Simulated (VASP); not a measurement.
# HfTi (P-6m2) in VASP: further runs

Aim: see how the results for HfTi move with the level of theory and the settings. Levels: PBEsol+D3(BJ), LDA, PBEsol. Tasks: single point, relaxation of cell and atoms.

All numbers are computed with VASP 6.6.1; they aren't measurements. Logs are shortened: lines on timing, memory, paths and dates and some standing lists are left out, and cuts for length are marked.

### 1 The cell of the first run

Symmetry: P-6m2, No. 187, hexagonal system. The conventional cell has a = 3.010 Å, b = 3.010 Å, c = 4.715 Å, α = 90.00°, β = 90.00°, γ = 120.00°. Hf (site symmetry -6m2) has 6 Ti at 2.93 Å and 6 Hf at 3.01 Å within 3.9 Å. Ti (site symmetry -6m2) has 6 Hf at 2.93 Å and 6 Ti at 3.01 Å within 3.9 Å.

### 2 Single point, PBEsol+D3(BJ)

Input file INCAR:

```
SYSTEM = HfTi
PREC = Accurate
ENCUT = 520
EDIFF = 1E-6
ISMEAR = -1
SIGMA = 0.1
LREAL = .FALSE.
LASPH = .TRUE.
NELM = 100
ALGO = Normal
ISIF = 2
LWAVE = .FALSE.
LCHARG = .FALSE.
GGA = PS
IVDW = 12
NBANDS = 18
```

Input file KPOINTS:

```
Automatic mesh
0
G
  11 11 6
  0 0 0
```

Input file POSCAR:

```
HfTi
1.0
    3.0104386276      0.0000000000      0.0000000000
   -1.5052193138      2.6071163280      0.0000000000
    0.0000000000      0.0000000000      4.7148390408
Hf Ti
1 1
Direct
    0.6666666667      0.3333333333      0.5000000000
    0.3333333333      0.6666666667      0.0000000000
```

Potentials or basis: VASP PAW PBE potentials, release 64 (Hf_pv, Ti_sv).

Launch:

```
cat potpaw_PBE.64/Hf_pv/POTCAR potpaw_PBE.64/Ti_sv/POTCAR > POTCAR
mpirun -np 1 vasp_std > vasp.out
```

OUTCAR:

```text
SYSTEM = HfTi
   PREC = Accurate
   ENCUT = 520
   EDIFF = 1E-6
   ISMEAR = -1
   LREAL = .FALSE.
   LASPH = .TRUE.
   NELM = 100
   ISIF = 2
   GGA = PS
   IVDW = 12
 IVDW          = 12

 ion  position               nearest neighbor table
   1  0.667  0.333  0.500-   2 2.93   2 2.93   2 2.93   2 2.93   2 2.93   2 2.93
   2  0.333  0.667  0.000-   1 2.93   1 2.93   1 2.93   1 2.93   1 2.93   1 2.93

  LATTYP: Found a hexagonal cell.
 ALAT       =     3.0104386276
 C/A-ratio  =     1.5661634812

  Lattice vectors:

 A1 = (   3.0104386276,   0.0000000000,   0.0000000000)
 A2 = (  -1.5052193138,   2.6071163280,   0.0000000000)
 A3 = (   0.0000000000,   0.0000000000,   4.7148390408)

Analysis of symmetry for initial positions (statically):
=====================================================================
 Subroutine PRICEL returns:
 Original cell was already a primitive cell.

 Routine SETGRP: Setting up the symmetry group for a
 hexagonal supercell.

 Subroutine GETGRP returns: Found 12 space group operations
 (whereof 12 operations were pure point group operations)
 out of a pool of 24 trial point group operations.

The static configuration has the point symmetry D_3h.

Analysis of symmetry for dynamics (positions and initial velocities):
=====================================================================
 Subroutine PRICEL returns:
 Original cell was already a primitive cell.

 Routine SETGRP: Setting up the symmetry group for a
 hexagonal supercell.

 Subroutine GETGRP returns: Found 12 space group operations
 (whereof 12 operations were pure point group operations)
 out of a pool of 24 trial point group operations.

The dynamic configuration has the point symmetry D_3h.

 Subroutine INISYM returns: Found 12 space group operations
 (whereof 12 operations are pure point group operations),
 and found     1 'primitive' translations

----------------------------------------------------------------------------------------

                                     Primitive cell

  volume of cell :      37.0047

  direct lattice vectors                    reciprocal lattice vectors
     3.010438628  0.000000000  0.000000000     0.332177508  0.191782773  0.000000000
    -1.505219314  2.607116328  0.000000000     0.000000000  0.383565547  0.000000000
     0.000000000  0.000000000  4.714839041     0.000000000  0.000000000  0.212096318

  length of vectors
     3.010438628  3.010438628  4.714839041     0.383565547  0.383565547  0.212096318

  position of ions in fractional coordinates (direct lattice)
     0.666666667  0.333333333  0.500000000
     0.333333333  0.666666667  0.000000000

  ion indices of the primitive-cell ions
   primitive index   ion index
                 1           1
                 2           2

----------------------------------------------------------------------------------------

 KPOINTS: Automatic mesh

Automatic generation of k-mesh.
 Grid dimensions read from file:
 generate k-points for:   11   11    6

 Generating k-lattice:

  Cartesian coordinates                     Fractional coordinates (reciprocal lattice)
     0.030197955  0.017434798  0.000000000     0.090909091  0.000000000  0.000000000
     0.000000000  0.034869595  0.000000000     0.000000000  0.090909091  0.000000000
     0.000000000  0.000000000  0.035349386     0.000000000  0.000000000  0.166666667

  Length of vectors
     0.034869595  0.034869595  0.035349386

  Shift w.r.t. Gamma in fractional coordinates (k-lattice)
     0.000000000  0.000000000  0.000000000

 Subroutine IBZKPT returns following result:
 ===========================================

 Found     64 irreducible k-points:

 Following reciprocal coordinates:
            Coordinates               Weight
  0.000000  0.000000  0.000000      1.000000
  0.090909  0.000000  0.000000      6.000000
  0.181818  0.000000  0.000000      6.000000
  0.272727  0.000000  0.000000      6.000000
  0.363636  0.000000  0.000000      6.000000
  0.454545  0.000000  0.000000      6.000000
[... 16 lines left out ...]
  0.090909  0.090909  0.166667     12.000000
  0.181818  0.090909  0.166667     24.000000
 [... further k-points ...]
   k-points           NKPTS =     64   k-points in BZ     NKDIM =     64   number of bands    NBANDS=     18
   number of dos      NEDOS =    301   number of ions     NIONS =      2
   total plane-waves  NPLWV =  20736
   dimension x,y,z NGX =    24 NGY =   24 NGZ =   36
   dimension x,y,z NGXF=    48 NGYF=   48 NGZF=   72
   ions per type =               1   1
   NGX,Y,Z   is equivalent  to a cutoff of  13.25, 13.25, 12.69 a.u.
   NGXF,Y,Z  is equivalent  to a cutoff of  26.51, 26.51, 25.39 a.u.
 SYSTEM =  HfTi
   PREC   = accura    normal or accurate (medium, high low for compatibility)
   ISTART =      0    job   : 0-new  1-cont  2-samecut
   ICHARG =      2    charge: 1-file 2-atom 10-const
   ISPIN  =      1    spin polarized calculation?
   LNONCOLLINEAR =      F non collinear calculations
   LSORBIT =      F    spin-orbit coupling
   LASPH  =      T    aspherical Exc in radial PAW
   ENCUT  =  520.0 eV  38.22 Ry    6.18 a.u.   5.60  5.60  8.77*2*pi/ulx,y,z
   NELM   =    100;   NELMIN=  2; NELMDL= -5     # of ELM steps
   EDIFF  = 0.1E-05   stopping-criterion for ELM
   LREAL  =      F    real-space projection
   EDIFFG = 0.1E-04   stopping-criterion for IOM
   NSW    =      0    number of steps for IOM
   IBRION =     -1    ionic relax: 0-MD 1-quasi-New 2-CG
   NFREE  =      0    steps in history (QN), initial steepest desc. (CG)
   ISIF   =      2    stress and relaxation
   ISYM   =      2    0-nonsym 1-usesym 2-fastsym
   POTIM  = 0.5000    time-step for ionic-motion
   TEBEG  =    0.0;   TEEND  =   0.0 temperature during run
   PSTRESS=    0.0 pullay stress
   NELECT =      22.0000    total number of electrons
   NUPDOWN=      -1.0000    fix difference up-down
   EMIN   =  10.00;   EMAX   =-10.00  energy-range for DOS
   EFERMI =   0.00;   METHOD = LEGACY
   ISMEAR =    -1;   SIGMA  =   0.10  broadening in eV -4-tet -1-fermi 0-gaus
   EFERMI_NEDOS =   21; number of points for ismear=-14 and -15
   IALGO  =     38    algorithm
   IMIX   =      4    mixing-type and parameters
     AMIX     =   0.40;   BMIX     =  1.00
     AMIX_MAG =   1.60;   BMIX_MAG =  1.00
  volume/ion in A,a.u.               =      18.50       124.86
  Fermi-wavevector in a.u.,A,eV,Ry     =   1.376565  2.601331 25.782102  1.894931
  Thomas-Fermi vector in A             =   2.501798
   LORBIT       =      0    0 simple, 1 ext, 2 COOP (PROOUT), +10 PAW based schemes
   GGA     = PS    functional components
   LHFCALC =     F    Hartree Fock is set to
   AEXX    =    0.0000 exact exchange contribution
   IVDW    =    12    specifies the selected vdW correction
   LEPSILON=     F    determine dielectric tensor
   LRPA    =     F    only Hartree local field effects (RPA)
 non-spin polarized calculation
  energy-cutoff  :      520.00
  volume of cell :       37.00
 maximum number of plane-waves:      1025
 NGX is ok and might be reduce to    24
   NGX = 11   NGY = 11   NGZ = 17

 number of electron      21.9999998 magnetization

 Free energy of the ion-electron system (eV)
  ---------------------------------------------------
  ext. energy  EPLUGINS =         0.00000000
  ---------------------------------------------------
  free energy    TOTEN  =       -18.74781890 eV

  energy without entropy =      -18.68187510  energy(sigma->0) =      -18.71484700

 E-fermi :   6.8376     XC(G=0): -11.8274

 val. band max:        6.8364390504   @ k =   0.3636   0.2727   0.3333
 cond. band min:       6.8418182605   @ k =   0.0909   0.0909   0.0000
 fundamental gap:      0.0053792101
 Fermi energy:         6.8375775719

 k-point     1 :       0.0000    0.0000    0.0000
  band No.  band energies     occupation
      1     -49.7151      2.00000
      2     -26.2227      2.00000
      3     -25.8362      2.00000
      4     -25.8362      2.00000
      5     -23.2944      2.00000
      6     -22.7810      2.00000
[... 10 lines left out ...]
     17       8.7791      0.00000
     18      12.1769      0.00000

 k-point     2 :       0.0909    0.0000    0.0000
  band No.  band energies     occupation
      1     -49.7108      2.00000
      2     -26.2129      2.00000
      3     -25.8667      2.00000
      4     -25.8435      2.00000
      5     -23.2891      2.00000
      6     -22.8671      2.00000
[... 10 lines left out ...]
     17       9.0434      0.00000
     18      12.2144      0.00000

 k-point     3 :       0.1818    0.0000    0.0000
  band No.  band energies     occupation
      1     -49.6993      2.00000
      2     -26.1866      2.00000
      3     -25.9480      2.00000
      4     -25.8629      2.00000
      5     -23.2748      2.00000
      6     -23.0921      2.00000
[... 10 lines left out ...]
     17       9.8332      0.00000
     18      12.2917      0.00000

 k-point     4 :       0.2727    0.0000    0.0000
  band No.  band energies     occupation
      1     -49.6841      2.00000
      2     -26.1520      2.00000
      3     -26.0534      2.00000
      4     -25.8883      2.00000
      5     -23.3752      2.00000
      6     -23.2557      2.00000
[... 375 lines left out ...]
      4     -25.9242      2.00000
      5     -23.7600      2.00000
      6     -23.2223      2.00000
[... 10 lines left out ...]
     17      11.8345      0.00000
     18      14.1820      0.00000

 k-point    23 :       0.0909    0.0909    0.1667
  band No.  band energies     occupation
      1     -49.7030      2.00000
      2     -26.1824      2.00000
      3     -25.9216      2.00000
      4     -25.8582      2.00000
      5     -23.2987      2.00000
      6     -23.0151      2.00000
[... 10 lines left out ...]
     17       9.7637      0.00000
     18      12.1682      0.00000

 k-point    24 :       0.1818    0.0909    0.1667
  band No.  band energies     occupation
      1     -49.6896      2.00000
      2     -26.1579      2.00000
      3     -26.0111      2.00000
      4     -25.8853      2.00000
      5     -23.2824      2.00000
      6     -23.2453      2.00000
[... 10 lines left out ...]
     17      10.7667      0.00000
     18      12.0776      0.00000

 [... further k-points ...]

------------------------ aborting loop because EDIFF is reached ----------------------------------------

 Edisp (eV)   -1.18379

 E8    (eV) :    -0.8628

  FORCE on cell =-STRESS in cart. coord.  units (eV):
  Direction    XX          YY          ZZ          XY          YZ          ZX
  --------------------------------------------------------------------------------------
  -------------------------------------------------------------------------------------
  Total      -0.09303    -0.09303    -0.11176     0.00000     0.00000    -0.00000
  in kB      -4.02778    -4.02778    -4.83877     0.00000     0.00000    -0.00000
  external pressure =       -4.30 kB  Pullay stress =        0.00 kB

 VOLUME and BASIS-vectors are now :
 -----------------------------------------------------------------------------
  energy-cutoff  :      520.00
  volume of cell :       37.00
      direct lattice vectors                 reciprocal lattice vectors
     3.010438628  0.000000000  0.000000000     0.332177508  0.191782773  0.000000000
    -1.505219314  2.607116328  0.000000000     0.000000000  0.383565547  0.000000000
     0.000000000  0.000000000  4.714839041     0.000000000  0.000000000  0.212096318

 POSITION                                       TOTAL-FORCE (eV/Angst)
 -----------------------------------------------------------------------------------
      1.50522      0.86904      2.35742         0.000000      0.000000      0.000000
     -0.00000      1.73808      0.00000        -0.000000      0.000000      0.000000
 -----------------------------------------------------------------------------------
    total drift:                                0.000000     -0.000000     -0.000000

  FREE ENERGIE OF THE ION-ELECTRON SYSTEM (eV)
  ---------------------------------------------------
  free  energy   TOTEN  =       -19.9316102144 eV

  energy  without entropy=      -19.8656664162  energy(sigma->0) =      -19.89863832
```

It took 18 s on 1 thread of Intel Xeon 6975P-C (Granite Rapids), shared host; peak memory 0.19 GiB.

What came out:

```yaml
Free_energy: -19.9316 eV
Pressure: -0.4 GPa
Band_gap_on_the_k_mesh: zero (bands 11 and 12 overlap by 1.07 eV)
Dispersion_energy_per_atom: -0.592 eV
```

Caveat: the PAW data sets were made with another functional, which shifts forces and pressure a little; spin-orbit coupling is left out, which moves the levels of the heavy elements.

### 3 Single point, LDA

This run uses another cell than the first one, of 18.60 Å³/atom.

Input file INCAR:

```
SYSTEM = HfTi
PREC = Accurate ; ENCUT = 520
EDIFF = 1E-6 ; ISMEAR = -1
SIGMA = 0.1 ; LREAL = .False.
LASPH = .True. ; NELM = 60
ALGO = Normal ; ISIF = 2
LWAVE = .False. ; LCHARG = .False.
NBANDS = 18
```

Input file KPOINTS:

```
Automatic mesh
0
Gamma
  11 11 6
  0 0 0
```

Input file POSCAR:

```
HfTi
1.0
    3.0167086414      0.0000000000      0.0000000000
   -1.5083543207      2.6125463192      0.0000000000
    0.0000000000      0.0000000000      4.7191313312
Hf Ti
1 1
Direct
    0.6666666667      0.3333333333      0.5000000000
    0.3333333333      0.6666666667      0.0000000000
```

Potentials or basis: VASP PAW LDA potentials, release 64 (Hf_pv, Ti_sv).

Launch:

```
cat potpaw_LDA.64/Hf_pv/POTCAR potpaw_LDA.64/Ti_sv/POTCAR > POTCAR
mpirun -np 1 vasp_std > vasp.out
```

OUTCAR:

```text
SYSTEM = HfTi
   PREC = Accurate
   ENCUT = 520
   EDIFF = 1E-6
   ISMEAR = -1
   LREAL = .False.
   LASPH = .True.
   NELM = 60
   ISIF = 2

 ion  position               nearest neighbor table
   1  0.667  0.333  0.500-   2 2.93   2 2.93   2 2.93   2 2.93   2 2.93   2 2.93
   2  0.333  0.667  0.000-   1 2.93   1 2.93   1 2.93   1 2.93   1 2.93   1 2.93

  LATTYP: Found a hexagonal cell.
 ALAT       =     3.0167086414
 C/A-ratio  =     1.5643311609

  Lattice vectors:

 A1 = (   3.0167086414,   0.0000000000,   0.0000000000)
 A2 = (  -1.5083543207,   2.6125463192,   0.0000000000)
 A3 = (   0.0000000000,   0.0000000000,   4.7191313312)

Analysis of symmetry for initial positions (statically):
=====================================================================
 Subroutine PRICEL returns:
 Original cell was already a primitive cell.

 Routine SETGRP: Setting up the symmetry group for a
 hexagonal supercell.

 Subroutine GETGRP returns: Found 12 space group operations
 (whereof 12 operations were pure point group operations)
 out of a pool of 24 trial point group operations.

The static configuration has the point symmetry D_3h.

Analysis of symmetry for dynamics (positions and initial velocities):
[... 158 lines left out ...]

 E-fermi :   6.7633     XC(G=0): -11.9126

 val. band max:        6.7585522028   @ k =   0.0909   0.0909   0.1667
 cond. band min:       6.7678556397   @ k =   0.3636   0.1818   0.5000
 fundamental gap:      0.0093034369
 Fermi energy:         6.7633387487

 k-point     1 :       0.0000    0.0000    0.0000
  band No.  band energies     occupation
      1     -49.3274      2.00000
      2     -26.1228      2.00000
      3     -25.7326      2.00000
      4     -25.7326      2.00000
      5     -23.2811      2.00000
      6     -22.7758      2.00000
[... 481 lines left out ...]
      5     -23.2724      2.00000
      6     -23.2355      2.00000
[... 10 lines left out ...]
     17      10.6168      0.00000
     18      11.9144      0.00000

 [... further k-points ...]

------------------------ aborting loop because EDIFF is reached ----------------------------------------

  FORCE on cell =-STRESS in cart. coord.  units (eV):
  Direction    XX          YY          ZZ          XY          YZ          ZX
  --------------------------------------------------------------------------------------
  -------------------------------------------------------------------------------------
  Total       -0.0327315     -0.0327315     -0.0367659      0.0000000      0.0000000      0.0000000
  in kB       -1.4099918     -1.4099918     -1.5837846      0.0000000      0.0000000      0.0000000
  external PRESSURE =      -1.4679227 kB  Pullay stress =       0.0000000 kB

 VOLUME and BASIS-vectors are now :
 -----------------------------------------------------------------------------
  energy-cutoff  :      520.00
  volume of cell :       37.19
      direct lattice vectors                 reciprocal lattice vectors
     3.016708641  0.000000000  0.000000000     0.331487100  0.191384167  0.000000000
    -1.508354321  2.612546319  0.000000000     0.000000000  0.382768333  0.000000000
     0.000000000  0.000000000  4.719131331     0.000000000  0.000000000  0.211903405

 POSITION                                       TOTAL-FORCE (eV/Angst)
 -----------------------------------------------------------------------------------
      1.50835      0.87085      2.35957         0.000000     -0.000000      0.000000
     -0.00000      1.74170      0.00000        -0.000000      0.000000      0.000000
 -----------------------------------------------------------------------------------
    total drift:                                0.000000     -0.000000     -0.000000

  FREE ENERGIE OF THE ION-ELECTRON SYSTEM (eV)
  ---------------------------------------------------
  free  energy   TOTEN  =       -19.1681002033 eV

  energy  without entropy=      -19.1001067634  energy(sigma->0) =      -19.13410348
```

OSZICAR:

```text
N       E                     dE             d eps       ncg     rms          rms(c)
DAV:   1     0.170241241724E+03    0.17024E+03   -0.12227E+04  2304   0.136E+03
DAV:   2    -0.502752262142E+01   -0.17527E+03   -0.17171E+03  2392   0.373E+02
DAV:   3    -0.203150242807E+02   -0.15288E+02   -0.15071E+02  4020   0.854E+01
DAV:   4    -0.209608040251E+02   -0.64578E+00   -0.64467E+00  2710   0.151E+01
DAV:   5    -0.209828882577E+02   -0.22084E-01   -0.22077E-01  3404   0.233E+00    0.598E+01
DAV:   6    -0.210155047567E+02   -0.32616E-01   -0.33605E+01  3026   0.405E+01    0.151E+01
DAV:   7    -0.219810052498E+02   -0.96550E+00   -0.72733E+01  3448   0.350E+01    0.378E+01
DAV:   8    -0.192950929248E+02    0.26859E+01   -0.96893E+00  3154   0.199E+01    0.972E+00
DAV:   9    -0.191695136026E+02    0.12558E+00   -0.12624E+00  3426   0.662E+00    0.142E+00
DAV:  10    -0.191683961732E+02    0.11174E-02   -0.48426E-02  2600   0.127E+00    0.593E-01
DAV:  11    -0.191688335085E+02   -0.43734E-03   -0.15168E-02  2898   0.778E-01    0.406E-01
DAV:  12    -0.191681134954E+02    0.72001E-03   -0.77338E-03  3034   0.414E-01    0.682E-02
DAV:  13    -0.191681059292E+02    0.75662E-05   -0.11370E-04  2570   0.665E-02    0.469E-02
DAV:  14    -0.191680998913E+02    0.60379E-05   -0.29326E-05  2714   0.416E-02    0.382E-02
DAV:  15    -0.191681002033E+02   -0.31197E-06   -0.42266E-06  2162   0.143E-02
   1 F= -.19168100E+02 E0= -.19134103E+02  d E =-.679934E-01
```

stdout:

```text
POSCAR found type information on POSCAR HfTi
 POSCAR found :  2 types and       2 ions
 scaLAPACK will be used
 LDA part: xc-table for (Slater(with rela. corr.)+CA(PZ))
 , standard interpolation
 POSCAR, INCAR and KPOINTS ok, starting setup
 FFT: planning ... GRIDC
 FFT: planning ... GRID_SOFT
 FFT: planning ... GRID
 WAVECAR not read
 entering main loop
```

It took 16 s on 1 thread of Intel Xeon 6975P-C (Granite Rapids), shared host; peak memory 0.16 GiB.

Results:

- Free energy: -19.1681 eV
- Pressure: -0.1 GPa
- Band gap on the k mesh: zero (bands 11 and 12 overlap by 1.01 eV)

Levels at points of the mesh, in eV from the Fermi level:
```
           k point  band 9  band 10  band 11  band 12  band 13  band 14
(0.00, 0.00, 0.00)   -3.30     0.80     0.80     1.17     1.25     1.69
(0.00, 0.00, 0.50)   -4.08     0.11     0.27     0.65     0.65     0.83
```

Caveat: spin-orbit coupling is left out, which moves the levels of the heavy elements.

[end of part 1 of 2]
